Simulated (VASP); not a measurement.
# VASP on TaSi2: levels and jobs varied, part 2 of 2

How do the results for TaSi2 move with the method? The start is a cell from a database of measured crystal structures.

VASP 6.6.1, plane waves and PAW; the level of theory is named at each step.

Still holding for the runs below: This run has no spin polarisation. Its electron count is odd, so without a moment it is a metal by construction.

So far. Step 2 (Reference run): The pressure is 3.58 GPa and the largest force 0.789 eV/Å, so the cell is not at a minimum at these settings.

The database entry behind the starting cell has ideal inner coordinates that were not refined, so it need not match the best structure at ambient conditions.

**3. Relaxing cell and atoms (RPBE + D3, through ASE)**

This step: RPBE with D3; plane waves and PAW (Ta_pv, Si) (VASP 6.6.1).

The start need not lie at this functional's minimum. ISIF = 3 frees volume, shape and positions, and EDIFFG sets the threshold on forces and stress at which the search stops. RPBE by itself binds more weakly than PBE and expands cells. A dispersion term adds the long-range attraction that semilocal functionals lack. D3 makes the C6 coefficients depend on coordination; zero damping switches the term off at short range.

The input, run.py:

```python
import numpy as np
from ase.calculators.vasp import Vasp
from ase import Atoms

atoms = Atoms(['Ta', 'Ta', 'Ta', 'Si', 'Si', 'Si', 'Si', 'Si', 'Si'],
              cell=[[4.78, 0.0, 0.0], [-2.39, 4.13960143, 0.0], [0.0, 0.0, 6.564]],
              scaled_positions=[[0.0, 0.5, 0.16666667], [0.5, 0.5, 0.83333333], [0.5, 0.0, 0.5], [0.3333, 0.16665, 0.16666667], [0.16665, 0.83335, 0.83333333], [0.83335, 0.6667, 0.5], [0.6667, 0.83335, 0.16666667], [0.83335, 0.16665, 0.83333333], [0.16665, 0.3333, 0.5]],
              pbc=True)

calc = Vasp(
    xc='rpbe',
    pp='PBE',
    prec='Accurate',
    encut=400,
    ediff=1e-06,
    nelm=100,
    ismear=0,
    sigma=0.05,
    lreal=False,
    algo='Normal',
    ivdw=11,
    nbands=37,
    lorbit=11,
    lwave=False,
    lcharg=False,
    kpar=4,
    ibrion=2,
    nsw=60,
    isif=3,
    ediffg=-0.01,
    pp_version='64',
    setups={'Ta': '_pv', 'Si': ''},
    kpts=(6, 6, 4),
    gamma=True,
    txt='vasp.out',
)
atoms.calc = calc

print("energy (eV):", round(atoms.get_potential_energy(), 6))
print("Fermi level (eV):", round(calc.get_fermi_level(), 4))
print("forces (eV/A):")
print(np.round(atoms.get_forces(), 4))
print("stress (GPa, Voigt, tension positive):", np.round(atoms.get_stress() * 160.21766, 3))
print("cell (A, degrees):", np.round(atoms.cell.cellpar(), 4))
print("volume (A^3):", round(atoms.get_volume(), 4))
print("positions:")
print(np.round(atoms.get_scaled_positions(), 5))
```

PAW data sets: Ta_pv and Si (PBE family, release 64).

Run with:

```console
$ export ASE_VASP_COMMAND="mpirun -np 4 vasp_std"
$ python run.py
```

The log of the run:

```text
energy (eV): -73.595623
Fermi level (eV): 9.5993
forces (eV/A):
[[-0.      0.     -0.    ]
 [-0.      0.     -0.    ]
 [-0.      0.     -0.    ]
 [ 0.0038  0.0022  0.    ]
 [ 0.0038 -0.0022 -0.    ]
 [-0.     -0.0044  0.    ]
 [-0.0038 -0.0022 -0.    ]
 [-0.0038  0.0022  0.    ]
 [-0.      0.0044 -0.    ]]
stress (GPa, Voigt, tension positive): [ 0.029  0.029  0.015 -0.    -0.    -0.   ]
cell (A, degrees): [  4.7565   4.7565   6.5534  90.      90.     120.    ]
volume (A^3): 128.3999
positions:
[[0.      0.5     0.16667]
 [0.5     0.5     0.83333]
 [0.5     0.      0.5    ]
 [0.31775 0.15888 0.16667]
 [0.15888 0.84112 0.83333]
 [0.84112 0.68225 0.5    ]
 [0.68225 0.84112 0.16667]
 [0.84112 0.15888 0.83333]
 [0.15888 0.31775 0.5    ]]
```

The job ended after 44 s (4 MPI ranks of Intel Xeon 6975P-C (Granite Rapids), shared host; peak memory 1 GiB).

The INCAR that ASE wrote:

```
ENCUT = 400.000000
SIGMA = 0.050000
EDIFF = 1.00e-06
EDIFFG = -1.00e-02
ALGO = Normal
GGA = RP
PREC = Accurate
IBRION = 2
ISIF = 3
ISMEAR = 0
KPAR = 4
LORBIT = 11
NBANDS = 37
NELM = 100
NSW = 60
IVDW = 11
LCHARG = .FALSE.
LWAVE = .FALSE.
LREAL = .FALSE.
```

The KPOINTS that ASE wrote:

```
KPOINTS created by Atomic Simulation Environment
0
Gamma
6 6 4
0 0 0
```

vasp.out:

```text
[banner, memory and clock lines left out]
running    4 mpi-ranks, on    1 nodes
 distrk:  each k-point on    1 cores,    4 groups
 distr:  one band on    1 cores,    1 groups

 POSCAR found type information on POSCAR TaSi
 POSCAR found :  2 types and       9 ions
|                                                                             |
|               ----> ADVICE to this user running VASP <----                  |
|                                                                             |
|     You enforced a specific xc type in the INCAR file but a different       |
|     [... a line on the potential file left out ...]
|     I HOPE YOU KNOW WHAT YOU ARE DOING!                                     |
|                                                                             |

 LDA part: xc-table for (Slater+PW92), standard interpolation
 POSCAR, INCAR and KPOINTS ok, starting setup
 FFT: planning ... GRIDC
 FFT: planning ... GRID_SOFT
 FFT: planning ... GRID
 WAVECAR not read
 entering main loop
       N       E                     dE             d eps       ncg     rms          rms(c)
DAV:   1     0.346880391678E+03    0.34688E+03   -0.24414E+04  1586   0.119E+03
DAV:   2    -0.537894090388E+02   -0.40067E+03   -0.39147E+03  1814   0.330E+02
DAV:   3    -0.705766647742E+02   -0.16787E+02   -0.16480E+02  1975   0.613E+01
DAV:   4    -0.708834698579E+02   -0.30681E+00   -0.30495E+00  1964   0.823E+00
DAV:   5    -0.708881597653E+02   -0.46899E-02   -0.46842E-02  1947   0.103E+00    0.325E+01
DAV:   6    -0.689391743840E+02    0.19490E+01   -0.78353E+00  1947   0.130E+01    0.151E+01
DAV:   7    -0.687232178740E+02    0.21596E+00   -0.50225E-01  1932   0.369E+00    0.452E+00
DAV:   8    -0.687016464178E+02    0.21571E-01   -0.46996E-02  1981   0.110E+00    0.567E-01
DAV:   9    -0.687011247077E+02    0.52171E-03   -0.29366E-03  2012   0.289E-01    0.315E-01
DAV:  10    -0.687011319262E+02   -0.72184E-05   -0.55653E-04  1922   0.139E-01    0.698E-02
DAV:  11    -0.687011180598E+02    0.13866E-04   -0.44319E-05  1972   0.323E-02    0.156E-02
DAV:  12    -0.687011153535E+02    0.27063E-05   -0.43276E-06  1727   0.108E-02    0.606E-03
DAV:  13    -0.687011138216E+02    0.15319E-05   -0.34197E-07  1085   0.320E-03    0.144E-03
DAV:  14    -0.687011135666E+02    0.25506E-06   -0.78190E-08  1077   0.127E-03
   1 F= -.73420887E+02 E0= -.73417703E+02  d E =-.734209E+02
 curvature:   0.00 expect dE= 0.000E+00 dE for cont linesearch  0.000E+00
 trial: gam= 0.00000 g(F)=  0.190E+00 g(S)=  0.552E-01 ort = 0.000E+00 (trialstep = 0.100E+01)
 search vector abs. value=  0.245E+00
 bond charge predicted
       N       E                     dE             d eps       ncg     rms          rms(c)
DAV:   1    -0.688484700313E+02   -0.14736E+00   -0.85777E+00  1764   0.176E+01    0.323E+00
DAV:   2    -0.687204655908E+02    0.12800E+00   -0.49216E-01  1807   0.409E+00    0.122E+00
DAV:   3    -0.686979672917E+02    0.22498E-01   -0.69845E-02  1975   0.148E+00    0.392E-01
DAV:   4    -0.686952410236E+02    0.27263E-02   -0.10774E-02  1921   0.411E-01    0.189E-01
DAV:   5    -0.686947986409E+02    0.44238E-03   -0.28828E-03  1935   0.323E-01    0.153E-01
DAV:   6    -0.686948029587E+02   -0.43178E-05   -0.31571E-04  1892   0.860E-02    0.206E-02
DAV:   7    -0.686948057109E+02   -0.27522E-05   -0.18764E-05  1844   0.186E-02    0.118E-02
DAV:   8    -0.686948056801E+02    0.30848E-07   -0.69683E-07  1137   0.528E-03
   2 F= -.73557553E+02 E0= -.73555340E+02  d E =-.136667E+00
[...]
3 F= -.73558050E+02 E0= -.73555813E+02  d E =-.137164E+00
[...]
4 F= -.73586810E+02 E0= -.73585175E+02  d E =-.287600E-01
[...]
5 F= -.73593154E+02 E0= -.73591542E+02  d E =-.351040E-01
[...]
6 F= -.73594716E+02 E0= -.73592911E+02  d E =-.156175E-02
[...]
7 F= -.73597483E+02 E0= -.73595770E+02  d E =-.432875E-02
[...]
8 F= -.73597311E+02 E0= -.73595595E+02  d E =-.415639E-02
 curvature:  -0.31 expect dE=-0.214E-04 dE for cont linesearch -0.122E-06
 ZBRENT: accuracy reached
 trial: gam=-0.00523 g(F)=  0.521E-04 g(S)=  0.165E-04 ort =-0.858E-04 (trialstep = 0.871E+00)
 search vector abs. value=  0.699E-04
 bond charge predicted
       N       E                     dE             d eps       ncg     rms          rms(c)
DAV:   1    -0.688009454146E+02   -0.20957E-02   -0.17411E-03  1744   0.253E-01    0.449E-02
DAV:   2    -0.688009194030E+02    0.26012E-04   -0.10138E-04  1815   0.582E-02    0.172E-02
DAV:   3    -0.688009149037E+02    0.44992E-05   -0.12932E-05  2007   0.201E-02    0.576E-03
DAV:   4    -0.688009140853E+02    0.81839E-06   -0.17993E-06  1163   0.561E-03
   9 F= -.73597340E+02 E0= -.73595623E+02  d E =-.297613E-04
 trial-energy change:   -0.000030  1 .order   -0.000034   -0.000060   -0.000007
 step:   1.2152(harm=  0.9949)  dis= 0.00081  next Energy=   -73.597342 (dE=-0.310E-04)
 reached required accuracy - stopping structural energy minimisation
```

OUTCAR, selected parts (step 3):

```text
 Found     21 irreducible k-points:

   k-points           NKPTS =     21   k-points in BZ     NKDIM =     21   number of bands    NBANDS=     37

   NELECT =      57.0000    total number of electrons

 Edisp (eV)   -4.79846

 E-fermi :   9.5993

 k-point     1 :       0.0000    0.0000    0.0000
  band No.  band energies     occupation
    ...
     25       7.0566      2.00000
     26       7.1696      2.00000
     27       7.4036      2.00000
     28       7.4036      2.00000
     29       8.1161      2.00000
     30      10.3357      0.00000
     31      12.6236      0.00000
     32      12.6236      0.00000
     33      13.1800      0.00000
     34      13.2478      0.00000
    ...

 k-point     2 :       0.1667    0.0000    0.0000
  band No.  band energies     occupation
    ...
     25       7.2039      2.00000
     26       7.5195      2.00000
     27       7.5225      2.00000
     28       7.8063      2.00000
     29       7.9887      2.00000
     30      10.3352      0.00000
     31      11.9520      0.00000
     32      12.3046      0.00000
     33      12.5933      0.00000
     34      12.8975      0.00000
    ...

 Edisp (eV)   -4.79643

  Total      -0.02362    -0.02362    -0.01178     0.00000    -0.00000     0.00000
  in kB      -0.29477    -0.29477    -0.14699     0.00000    -0.00000     0.00000
  external pressure =       -0.25 kB  Pullay stress =        0.00 kB

  energy-cutoff  :      400.00
  volume of cell :      128.40
      direct lattice vectors                 reciprocal lattice vectors
     4.756470862  0.000000000 -0.000000000     0.210239909  0.121382068  0.000000000
    -2.378235431  4.119224599 -0.000000000    -0.000000000  0.242764136  0.000000000
     0.000000000 -0.000000000  6.553367287    -0.000000000  0.000000000  0.152593309

 POSITION                                       TOTAL-FORCE (eV/Angst)
 -----------------------------------------------------------------------------------
     -1.18912      2.05961      1.09223        -0.000000      0.000000     -0.000000
      1.18912      2.05961      5.46114        -0.000000      0.000000     -0.000000
      2.37824      0.00000      3.27668        -0.000000      0.000000     -0.000000
      1.13353      0.65444      1.09223         0.003786      0.002186      0.000000
     -1.24471      3.46478      5.46114         0.003786     -0.002186     -0.000000
      2.37824      2.81034      3.27668        -0.000000     -0.004372      0.000000
      1.24471      3.46478      1.09223        -0.003786     -0.002186     -0.000000
      3.62294      0.65444      5.46114        -0.003786      0.002186      0.000000
     -0.00000      1.30889      3.27668        -0.000000      0.004372     -0.000000
 -----------------------------------------------------------------------------------
    total drift:                               -0.000000      0.000000      0.000009

  FREE ENERGIE OF THE ION-ELECTRON SYSTEM (eV)
  ---------------------------------------------------
  free  energy   TOTEN  =       -73.5973403113 eV

  energy  without entropy=      -73.5939062177  energy(sigma->0) =      -73.59562326

 reached required accuracy - stopping structural energy minimisation

 total charge
# of ion       s       p       d       tot
------------------------------------------
    1        0.292   6.202   2.534   9.027
    2        0.292   6.202   2.534   9.027
    3        0.292   6.202   2.534   9.027
    4        0.751   0.894   0.000   1.645
    5        0.751   0.894   0.000   1.645
    6        0.751   0.894   0.000   1.645
    7        0.751   0.894   0.000   1.645
    8        0.751   0.894   0.000   1.645
    9        0.751   0.894   0.000   1.645
--------------------------------------------------
tot          5.383  23.969   7.602  36.953

[... 5 parts as in an earlier step ...]

[... 7 further parts left out ...]
```

CONTCAR:

```
Ta Si
   1.00000000000000
     4.7564708624998078    0.0000000000000000   -0.0000000000000000
    -2.3782354312499039    4.1192245991970911   -0.0000000000000000
     0.0000000000000000   -0.0000000000000000    6.5533672865092960
  Ta              Si
     3     6
Direct
     0.0000000000000000    0.5000000000000000    0.1666666699999979
     0.5000000000000000    0.5000000000000000    0.8333333300000021
     0.5000000000000000    0.0000000000000000    0.5000000000000000
     0.3177504613960021    0.1588752306979985    0.1666666699999979
     0.1588752306979964    0.8411247693020015    0.8333333300000021
     0.8411247693020015    0.6822495386039958    0.5000000000000000
     0.6822495386039980    0.8411247693020015    0.1666666699999979
     0.8411247693020037    0.1588752306979985    0.8333333300000021
     0.1588752306979985    0.3177504613960042    0.5000000000000000
```

The k-mesh is coarse for a metal. The PAW data sets were made with PBE, which is usual practice but a small mismatch for other functionals. Dispersion corrections of this kind ignore metallic screening and tend to overbind metals. The run keeps the 12 symmetry operations of its start, so it cannot find a distortion of lower symmetry.

Step by step:

| step | energy less that of the first step (eV) | largest force (eV/Å) | pressure (GPa) | volume (Å³) |
| --- | --- | --- | --- | --- |
| 1 | 0.0000 | 0.8106 | -1.76 | 129.88 |
| 2 | -0.1367 | 0.3095 | 2.09 | 126.92 |
| 3 | -0.1372 | 0.2720 | 2.39 | 126.73 |
| 4 | -0.1659 | 0.1126 | -1.74 | 129.48 |
| 5 | -0.1723 | 0.0048 | -0.58 | 128.66 |
| 6 | -0.1738 | 0.0264 | 0.51 | 128.13 |
| 7 | -0.1766 | 0.0130 | 0.02 | 128.36 |
| 8 | -0.1764 | 0.0134 | 0.03 | 128.36 |
| 9 | -0.1765 | 0.0044 | -0.02 | 128.40 |

| conventional cell, symmetrised | before | after | change |
| --- | --- | --- | --- |
| a (Å) | 4.780 | 4.756 | -0.5 % |
| b (Å) | 4.780 | 4.756 | -0.5 % |
| c (Å) | 6.564 | 6.553 | -0.2 % |
| volume (Å³/atom) | 14.43 | 14.27 | -1.1 % |

The atoms that moved most (Å, as changes of fractional coordinates times the final cell):

| atom | dx | dy | dz | length |
| --- | --- | --- | --- | --- |
| Si6 | 0.000 | 0.064 | 0.000 | 0.064 |
| Si9 | 0.000 | -0.064 | 0.000 | 0.064 |
| Si7 | 0.055 | 0.032 | 0.000 | 0.064 |
| Si4 | -0.055 | -0.032 | 0.000 | 0.064 |
| Si5 | -0.055 | 0.032 | 0.000 | 0.064 |
| Si8 | 0.055 | -0.032 | 0.000 | 0.064 |

Final coordinates:

```xyz
9
Lattice="4.7565 0.0000 0.0000 -2.3782 4.1192 0.0000 0.0000 0.0000 6.5534" Properties=species:S:1:pos:R:3 pbc="T T T"
Ta   -1.1891    2.0596    1.0922
Ta    1.1891    2.0596    5.4611
Ta    2.3782    0.0000    3.2767
Si    1.1335    0.6544    1.0922
Si   -1.2447    3.4648    5.4611
Si    2.3782    2.8103    3.2767
Si    1.2447    3.4648    1.0922
Si    3.6229    0.6544    5.4611
Si    0.0000    1.3089    3.2767
```

Numbers from this step:

```
irreducible k-points            : 21
free energy (TOTEN)             : -73.5973 eV
energy at zero smearing         : -73.5956 eV
Fermi energy                    : 9.599 eV
pressure                        : -0.02455 GPa
SCF cycles over all ionic steps : 64
```

It ends with a largest force of 0.004 eV/Å and a pressure of -0.02 GPa.

**4. Results**

| Item | Value |
| --- | --- |
| pressure (PBE, 7×7×4 mesh) | 3.58 GPa (xx, yy, zz: 2.61, 2.61, 5.51) |
| relaxed volume (RPBE + D3, 6×6×4 mesh) | 14.27 Å³/atom |
| relaxed conventional cell a, b, c (RPBE + D3, 6×6×4 mesh) | 4.756, 4.756, 6.553 Å; angles 90.0, 90.0, 120.0° |
| space group after relaxing, within 0.02 Å (held by the run) (RPBE + D3, 6×6×4 mesh) | P6_222 (No. 180) |

What this shows: Total energies from different functionals or data sets have different zeros and can't be compared. Relaxing cell and atoms (RPBE + D3, through ASE): The cell shrank by 1.1 % in volume. First to last step the energy falls by 0.176 eV; the largest move, 0.06 Å, is that of Si6 and 5 other atoms alike. Spin-orbit coupling is left out, and with elements this heavy it would split and shift bands near the Fermi level. With an odd electron count and no spin the cell is a metal by construction. No search among competing phases was made, and a listed structure need not be the one stable at ambient conditions. All values are for a static lattice at zero temperature.

[Lines on the potential files, build, host, timing and source positions are cut from VASP's logs without a mark.]

[Logs are printed without paths, hosts, clocks, repeated set-up lines and the standing remarks that a program may print on its own settings, such as how far it seeks lower states.]

[Hosts, paths, dates, database ids (printed as entryN), source tags and the programs' standing remarks are cut or masked in the printed files.]

[A measured line is paired with the nearest computed mode of its activity, which favours agreement.]

[In band tables of VASP the shares of atoms and orbitals are scaled to a sum of 1 inside the atoms' spheres.]
